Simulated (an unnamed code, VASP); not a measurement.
# Cross-check of SnS2 between VASP and the unnamed code

Wanted: the spread between two codes on one cell, functional and k mesh. The structure shown comes from an earlier run, which isn't shown and may have moved the atoms alone.

Calculated with the unnamed code; plane waves, with VASP 6.6.1 beside it; LDA.

## Step 1: The structure

It takes space group P-3m1 (No. 164, trigonal). Conventional cell: a = 3.632 Å, b = 3.632 Å, c = 5.699 Å, α = 90.00°, β = 90.00°, γ = 120.00°. Sn has 6 S at 2.56 Å nearest. Nearest to S lie 3 Sn at 2.56 Å. Farther neighbours and most contacts between anions are not listed.

## Step 2: unnamed code: elastic constants, LDA

The unnamed code runs on its default PAW (the set named soft_2) files.

Elastic constants are differences of stresses under small strains, so they test the stress and the mesh.

input.yaml reads:

```yaml
crystal:
  lattice:
    - [3.631803762, 0.0, 0.0]
    - [-1.815901881, 3.1452343195, 0.0]
    - [0.0, 0.0, 5.6989595368]
  atoms:
    - { symbol: Sn, position: [0.0, 0.0, 0.0] }
    - { symbol: S, position: [0.3333333333, 0.6666666667, 0.2574337751] }
    - { symbol: S, position: [0.6666666667, 0.3333333333, 0.7425662249] }
kpoints:
  mp_grid: { grid: [9, 9, 4] }
hamiltonian:
  xc: lda
scf:
  occupations: { method: gaussian, width: 0.02 }
output:
  forces: true
  stress: true
  eigenvalues: true
basis:
  ecutwfc: 590.0
elastic:
  mode: relaxed_ion
  stencil: two_point
```

Run with:

```bash
$ dft run input.yaml --threads 4 --pin off --max-ram 8192MiB --backend cpu --events-out ev --progress --plain --runs-dir out
```

Numbers of over 12 decimals in the logs are rounded to 6 here.

Output:

```text
Engine: dft, aarch64-unknown-linux-gnu
Pseudopotentials: kind: paw
Pseudopotential: Sn, paw, valence charge 14, recommended cutoff 420 eV (normal), Sn.paw
Pseudopotential: S, paw, valence charge 6, recommended cutoff 420 eV (normal), S.paw
Functional definition: SPW92
  exchange = slater_x
  correlation = pw_c
Crystal: 3 atoms, lattice volume = 65.098 Å³
Basis set: ecut = 590 eV, 2129 PW (Γ)
Bands: 17, of which v1, the nominal top of the filled ones, is band 13 counted from 1 (12 counted from 0)
Symmetry: 12 space group operations
Space group: P-3m1 (ITA 164), of the structure as read, at distance tolerance 4.0e-5 Å
k-points: 43 of 324
Non-local potential: Sn, projectors of the file, l = 0: 2, l = 1: 2, l = 2: 2, l = 3: 2
Non-local potential: S, projectors of the file, l = 0: 2, l = 1: 2, l = 2: 2
PAW form: soft (Blöchl's): semilocal exchange-correlation on the pseudo side does not see the compensation charge
PAW frozen core: Sn, regenerated for the run's functional, and the local potential with it (the file was generated under x = pbe(κ = 0.804, μ = 0.219515), c = pbe(β = 0.066725))
PAW frozen core: S, regenerated for the run's functional, and the local potential with it (the file was generated under x = pbe(κ = 0.804, μ = 0.219515), c = pbe(β = 0.066725))
PAW one-centre angular grid: Sn, 590 points (default); XC on 64 Gauss nodes
PAW one-centre angular grid: S, 110 points (default); XC on 64 Gauss nodes
Initial density: superposition of atomic densities (neutral atoms: chi_scale 0, normalization atom), corrected by the library's trained network
Initial wavefunctions: pseudopotential atomic-orbital guess
Functional: x = slater, c = lda
SCF iter   1: F=—  HF=-7619.818102 eV  |F-HF|=—  |Δ(HF+E_count)|=         —  Δρ=7.69e-3  dr2=3.90e-2  ethr=1.77e-3  ⟨swp⟩=6.5  Hψ=4416  notcnv=0
preconditioner: auto → Resta (q_TF=auto, 2.341 Å⁻¹)  ε∞=3.2  [insulator: Δε(μ)=1.037 eV  Ē_g=15.988 eV  σ=0.020 eV  W_gap=1.00  n_scr=22 (ndim 8)  ℏωp=23.5 eV  f_vac=0.014  D(μ)=0.00/eV (n_scr^D=0)  ε∞_Penn≈3.2]
SCF iter   2: F=—  HF=-7619.806194 eV  |F-HF|=—  |Δ(HF+E_count)|=   1.19e-2  Δρ=3.53e-3  dr2=5.32e-3  ethr=1.50e-4  ⟨swp⟩=2.2  Hψ=1277  notcnv=0
SCF iter   3: F=—  HF=-7619.804581 eV  |F-HF|=—  |Δ(HF+E_count)|=   1.61e-3  Δρ=7.11e-4  dr2=2.57e-4  ethr=2.05e-5  ⟨swp⟩=2.0  Hψ=1461  notcnv=0
SCF iter   4: F=—  HF=-7619.804520 eV  |F-HF|=—  |Δ(HF+E_count)|=   6.06e-5  Δρ=2.08e-4  dr2=2.44e-5  ethr=9.87e-7  ⟨swp⟩=2.0  Hψ=1086  notcnv=0
SCF iter   5: F=—  HF=-7619.804519 eV  |F-HF|=—  |Δ(HF+E_count)|=   7.69e-7  Δρ=3.85e-5  dr2=1.23e-6  ethr=9.37e-8  ⟨swp⟩=2.3  Hψ=1232  notcnv=0
SCF iter   6: F=—  HF=-7619.804519 eV  |F-HF|=—  |Δ(HF+E_count)|=   1.47e-7  Δρ=1.12e-5  dr2=8.62e-8  ethr=4.72e-9  ⟨swp⟩=2.0  Hψ=1288  notcnv=0
SCF iter   7: F=—  HF=-7619.804519 eV  |F-HF|=—  |Δ(HF+E_count)|=   8.43e-9  Δρ=2.59e-6  dr2=4.42e-9  ethr=3.32e-10  ⟨swp⟩=2.0  Hψ=1290  notcnv=0
SCF iter   8: F=—  HF=-7619.804519 eV  |F-HF|=—  |Δ(HF+E_count)|=  7.91e-10  Δρ=4.47e-7  dr2=1.53e-10  ethr=1.70e-11  ⟨swp⟩=2.0  Hψ=1290  notcnv=0
SCF iter   9: F=—  HF=-7619.804519 eV  |F-HF|=—  |Δ(HF+E_count)|=  8.19e-12  Δρ=8.45e-8  dr2=5.23e-12  ethr=5.88e-13 (applied; sched 1.00e-12)  ⟨swp⟩=3.0  Hψ=1288  notcnv=0
SCF iter  10: F=—  HF=-7619.804519 eV  |F-HF|=—  |Δ(HF+E_count)|=  9.09e-13  Δρ=1.20e-8  dr2=1.30e-13  ethr=2.01e-14 (applied; sched 1.00e-12)  ⟨swp⟩=2.6  Hψ=1313  notcnv=0
SCF iter  11: F=-7619.804519 eV  HF=-7619.804519 eV  |F-HF|=3.64e-12  |Δ(HF+E_count)|=  9.09e-13  Δρ=1.17e-9  dr2=8.54e-16  ethr=1.00e-12  ⟨swp⟩=4.3  Hψ=2382  notcnv=0
SCF 1 converged in 11 iterations: F = -7619.804519 eV  dr2 = 8.54e-16
  greatest PAW one-centre occupation: 0.994 electrons in one spin orbital (limit 2), on the Sn atom at site 0 (counted from 0), in its partial waves of l = 2
Crystal: 3 atoms, lattice volume = 64.968 Å³
Basis set: ecut = 590 eV, 2121 PW (Γ)
Symmetry: 4 space group operations
k-points: 95 of 324
Initial density: handed on by an earlier stage of this run
Initial wavefunctions: pseudopotential atomic-orbital guess (no wavefunctions were taken with the density)
iter 1 solved again at ethr=6.38e-6 eV; its pass at ethr=3.10e-3 eV (dr2=1.66e-3 eV) is discarded
SCF iter   1: F=—  HF=-7619.805537 eV  |F-HF|=—  |Δ(HF+E_count)|=         —  Δρ=2.24e-3  dr2=2.11e-3  ethr=6.38e-6  ⟨swp⟩=2.2  Hψ=13212  notcnv=0
preconditioner: auto → Resta (q_TF=auto, 2.342 Å⁻¹)  ε∞=3.2  [insulator: Δε(μ)=1.087 eV  Ē_g=15.984 eV  σ=0.020 eV  W_gap=1.00  n_scr=22 (ndim 8)  ℏωp=23.5 eV  f_vac=0.012  D(μ)=0.00/eV (n_scr^D=0)  ε∞_Penn≈3.2]
SCF iter   2: F=—  HF=-7619.804601 eV  |F-HF|=—  |Δ(HF+E_count)|=   9.36e-4  Δρ=9.33e-4  dr2=3.74e-4  ethr=6.38e-6  ⟨swp⟩=2.0  Hψ=3180  notcnv=0
SCF iter   3: F=—  HF=-7619.804400 eV  |F-HF|=—  |Δ(HF+E_count)|=   2.01e-4  Δρ=1.42e-4  dr2=1.15e-5  ethr=1.44e-6  ⟨swp⟩=2.6  Hψ=2709  notcnv=0
[...]
SCF iter   2: F=—  HF=-7619.804511 eV  |F-HF|=—  |Δ(HF+E_count)|=   2.91e-6  Δρ=8.33e-5  dr2=3.25e-6  ethr=4.82e-8  ⟨swp⟩=1.0  Hψ=1623  notcnv=0
SCF iter   3: F=—  HF=-7619.804509 eV  |F-HF|=—  |Δ(HF+E_count)|=   1.77e-6  Δρ=7.41e-6  dr2=2.56e-8  ethr=1.25e-8  ⟨swp⟩=2.4  Hψ=2288  notcnv=0
SCF iter   4: F=—  HF=-7619.804509 eV  |F-HF|=—  |Δ(HF+E_count)|=   3.00e-7  Δρ=1.46e-6  dr2=1.93e-9  ethr=9.83e-11  ⟨swp⟩=2.6  Hψ=2811  notcnv=0
SCF iter   5: F=—  HF=-7619.804509 eV  |F-HF|=—  |Δ(HF+E_count)|=  9.28e-11  Δρ=5.02e-7  dr2=3.17e-10  ethr=7.41e-12  ⟨swp⟩=3.0  Hψ=2858  notcnv=0
SCF iter   6: F=—  HF=-7619.804509 eV  |F-HF|=—  |Δ(HF+E_count)|=  5.09e-11  Δρ=1.13e-7  dr2=1.06e-11  ethr=1.22e-12  ⟨swp⟩=2.4  Hψ=2459  notcnv=0
SCF iter   7: F=—  HF=-7619.804509 eV  |F-HF|=—  |Δ(HF+E_count)|=  3.64e-12  Δρ=1.84e-8  dr2=2.35e-13  ethr=4.07e-14 (applied; sched 1.00e-12)  ⟨swp⟩=2.6  Hψ=2321  notcnv=0
SCF iter   8: F=-7619.804509 eV  HF=-7619.804509 eV  |F-HF|=1.82e-12  |Δ(HF+E_count)|=  1.82e-12  Δρ=3.58e-9  dr2=7.45e-15  ethr=1.00e-12  ⟨swp⟩=4.9  Hψ=5540  notcnv=0
SCF 26 converged in 8 iterations: F = -7619.804509 eV  dr2 = 7.45e-15
relax step   2: F+E_penalty+E_count = -7619.80450921 eV  Δ(F+E_penalty+E_count) = -2.790e-5 eV  max|allowed force component| = 3.040e-3 eV/Å  Δτ_max = 0.0024 Å  (8 SCF iters, accepted)
[...]
relax step   3: F+E_penalty+E_count = -7619.80450943 eV  Δ(F+E_penalty+E_count) = -2.142e-7 eV  max|allowed force component| = 2.638e-3 eV/Å  Δτ_max = 0.0005 Å  (7 SCF iters, accepted)
[...]
relax step   4: F+E_penalty+E_count = -7619.80451007 eV  Δ(F+E_penalty+E_count) = -6.411e-7 eV  max|allowed force component| = 6.556e-6 eV/Å  Δτ_max = 0.0002 Å  (7 SCF iters, accepted)
iter 1 solved again at ethr=1.00e-12 eV; its pass at ethr=3.10e-3 eV (dr2=1.54e-14 eV) is discarded
SCF iter   1: F=—  HF=-7619.804510 eV  |F-HF|=—  |Δ(HF+E_count)|=         —  Δρ=2.69e-9  dr2=4.78e-15  ethr=1.00e-12  ⟨swp⟩=2.1  Hψ=9557  notcnv=0
SCF iter   2: F=-7619.804510 eV  HF=-7619.804510 eV  |F-HF|=9.09e-13  |Δ(HF+E_count)|=    0.00e0  Δρ=1.38e-9  dr2=1.40e-15  ethr=1.00e-12  ⟨swp⟩=4.8  Hψ=5826  notcnv=0
SCF 29 converged in 2 iterations: F = -7619.804510 eV  dr2 = 1.40e-15
SCF converged after 11 iterations
Free energy (F): -7619.804519 eV
Harris-Foulkes:  -7619.804519 eV  (|F-HF|=3.64e-12)
Internal energy: -7619.804519 eV  (E = F + TS)
E sigma→0 (E₀):  -7619.804519 eV
Fermi energy:    7.602143 eV
--- Per-component energies (eV) ---
  E_band       = -110.554867
  E_kinetic    = 403.351450
  E_local      = -1498.378744  (includes V_loc(G=0)·N_el)
  E_nonlocal   = 33.372943
  E_hartree    = 799.562663
  E_xc         = -570.068192
  E_vxc        = -272.720973  (∫ρ·V_xc dr)
  E_paw        = -5138.382741  (= ΣΔE_a)
  E_vpaw       = -375.304869  (= ΣTr[D̂ρ^β])
  E_aug_tail   = 0.000001  (compensation charges beyond the density's cutoff)
  E_ewald      = -1649.993192
  E_core_change = 0.731293  (= ΣΔE_core)
  E_smearing   = -0.000000  (= −TS)
  E_closure    = 0.000000  (closes the sum)
  Σ components = -7619.804519   (vs F -7619.804519, Δ=0.00e0)
--- Forces (eV/Å), atoms counted from 1 ---
  atom   1  Sn     0.00000000     0.00000000     0.00000000
  atom   2  S      0.00000000     0.00000000     0.00000189
  atom   3  S      0.00000000    -0.00000000    -0.00000189
  max |Σ_I F_I| component: 0.00e0 eV/Å
--- Stress (GPa, compression-positive) ---
        0.000116      -0.000000       0.000000
        0.000000       0.000116       0.000000
        0.000000       0.000000      -0.002317
  P = ⅓ Tr σ = -0.0007 GPa (-0.007 kbar)
--- Band table (eV; the first three rows and the last of 43) ---
  k-point 0: bands = [... 9 lower, 6.2131, 6.4675, 6.4675, 7.0559, 8.6267, 10.3129, 12.2018, 12.2018]
  k-point 1: bands = [... 9 lower, 6.1362, 6.1362, 6.5830, 6.5830, 9.4603, 10.3758, 12.0152, 12.0152]
  k-point 2: bands = [... 9 lower, 6.0875, 6.0875, 6.6715, 6.6715, 9.9854, 10.4219, 11.8429, 11.8429]
  k-point 42: bands = [... 9 lower, 2.5805, 3.0773, 6.6390, 6.6390, 9.9604, 12.0059, 12.0059, 13.7304]
--- Elastic constants: 3 strain directions × 2 members + reference (group order 12) ---
  dense FFT box of the reference and of every strained cell: 30×30×48
  strains applied: 11, 33, 23; error gains: componentwise 1.00 (the most a stress slope's error grows in a printed constant), spectral 1.41 (1 for all six strains in a standard setting)
  C = ∂σ_k/∂η_j (tension-positive GPa; Voigt order 11 22 33 23 13 12):
       133.814     37.155     16.524     -0.993      0.000     -0.000
        37.155    133.814     16.524      0.993      0.000      0.000
        16.519     16.519     29.636      0.000      0.000      0.000
        -0.993      0.993     -0.000     11.617      0.000      0.000
         0.000      0.000      0.000      0.000     11.617     -0.993
         0.000      0.000      0.000      0.000     -0.993     48.330
  reference stress σ⁰ (GPa):     -0.000     -0.000      0.002     -0.000     -0.000      0.000
  C* (energy form; C + prestress term) asymmetry max|C*_kj − C*_jk| = 2.247e-3 GPa — a small one proves nothing (zero by symmetry where the batch's group is 432, −43m or m−3m); a large one is finite-difference/SCF noise where every solve meets its electron count
  moduli (Voigt/Reuss/Hill, GPa): K = 48.63/27.54/38.08   G = 29.45/17.96/23.70   E = 58.89   ν = 0.242
  mechanically stable: yes (min eigenvalue of sym C = 11.59 GPa)
  strain η (Voigt 11):  stress-route row diagonal C_11 = 133.81 GPa, energy-path curvature d²(F+E_count+ΔE)/dδ²/Ω₀ = 133.82 GPa
         δ    σ_11 (GPa)             F (eV)   n_scf  n_hpsi   n_pw
    -2.000e-3      -0.2697       -7619.8044104       2   17265   2133   relax 5 steps, max|allowed force component| 1.15e-7 eV/Å
     2.000e-3       0.2655       -7619.8044118       2   17240   2146   relax 3 steps, max|allowed force component| 1.43e-7 eV/Å
  strain η (Voigt 33):  stress-route row diagonal C_33 = 29.64 GPa, energy-path curvature d²(F+E_count+ΔE)/dδ²/Ω₀ = 29.63 GPa
         δ    σ_33 (GPa)             F (eV)   n_scf  n_hpsi   n_pw
    -2.000e-3      -0.0579       -7619.8044967       2    7812   2139   relax 4 steps, max|allowed force component| 1.46e-7 eV/Å
     2.000e-3       0.0607       -7619.8044942       2    7787   2142   relax 3 steps, max|allowed force component| 1.95e-7 eV/Å
  strain η (Voigt 23):  stress-route row diagonal C_44 = 11.62 GPa, energy-path curvature d²(F+E_count+ΔE)/dδ²/Ω₀ = 11.62 GPa
         δ    σ_23 (GPa)             F (eV)   n_scf  n_hpsi   n_pw
    -2.000e-3      -0.0234       -7619.8045100       2   17228   2140   relax 3 steps, max|allowed force component| 4.58e-5 eV/Å
     2.000e-3       0.0230       -7619.8045101       2   17271   2140   relax 4 steps, max|allowed force component| 6.56e-6 eV/Å
```

It took 39 s on 4 threads of Arm Neoverse V2, shared host; peak memory 0.5 GiB.

(Part 1 of 2 ends here.)

[Lines on the potential files, build, host, timing and source positions are cut from VASP's logs without a mark.]

[Logs are printed without paths, hosts, clocks, repeated set-up lines and the standing remarks that a program may print on its own settings, such as how far it seeks lower states.]

[Hosts, paths, dates, database ids (printed as entryN), source tags and the programs' standing remarks are cut or masked in the printed files.]

[VASP runs that did not converge can be left out without a line of their own.]
